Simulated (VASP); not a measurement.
Input of a VASP 6.6.1 run:

The input INCAR:

```
ALGO = Fast
DIPOL = 0.5 0.5 0.500
EDIFF = 1E-6
EDIFFG = -0.02
ENCUT = 520
GGA = PE
IBRION = 2
IDIPOL = 3
ISIF = 2
ISMEAR = 0
IVDW = 13
LASPH = T
LCHARG = F
LDIPOL = T
LREAL = F
LWAVE = F
NELM = 60
NSW = 60
PREC = Accurate
SIGMA = 0.05
```

The input KPOINTS:

```
k-points
0
Gamma
  7 6 1
```

Contents of POSCAR:

```
CuSe2
1.0
    3.7468000000      0.0000000000      0.0000000000
    0.0000000000      5.0226000000      0.0000000000
    0.0000000000      0.0000000000     22.6219501400
Se Cu
6 3
Selective dynamics
Direct
    0.5000000000      0.6835000000      0.3315364040  F F F
    0.5000000000      0.3165000000      0.3945835830  F F F
    0.0000000000      0.8165000000      0.4684764105  F F F
    0.0000000000      0.1835000000      0.5315235895  T T T
    0.5000000000      0.6835000000      0.6054164170  T T T
    0.5000000000      0.3165000000      0.6684635960  T T T
    0.0000000000      0.0000000000      0.3630599935  F F F
    0.5000000000      0.5000000000      0.5000000000  T T T
    0.0000000000      0.0000000000      0.6369400065  T T T
```

Potentials or basis: VASP PAW PBE potentials, release 64 (Se, Cu).

The run is started by

```console
$ cat potpaw_PBE.64/Se/POTCAR potpaw_PBE.64/Cu/POTCAR > POTCAR
$ mpirun -np 1 vasp_std > vasp.out
```

What does it give for the band gap on the k mesh?

None (metal or under the smearing width).

What does it give for the energy gained by relaxing?

22.2 meV/atom.

The path:
```csv
step,energy change (eV),largest force (eV/Å),pressure (GPa)
1,0.0000,0.8593,-1.08
2,-0.0659,0.8587,-1.18
3,-0.1122,0.8992,-1.34
4,-0.1639,0.8596,-1.26
5,-0.1886,0.8613,-1.14
6,-0.1935,0.8573,-1.12
7,-0.1950,0.8535,-1.09
8,-0.1975,0.8499,-1.13
9,-0.1979,0.8480,-1.14
10,-0.1988,0.8452,-1.13
11,-0.1989,0.8435,-1.12
12,-0.1995,0.8402,-1.13
13,-0.1997,0.8375,-1.11
```

Caveat: the run has no spin polarisation.

Run time: the PBE+D4 relaxation behind this (9 atoms in its input) took 30 min of wall time on one MPI rank of Intel Xeon 6975P-C (Granite Rapids). The host was shared, so the time is rough.
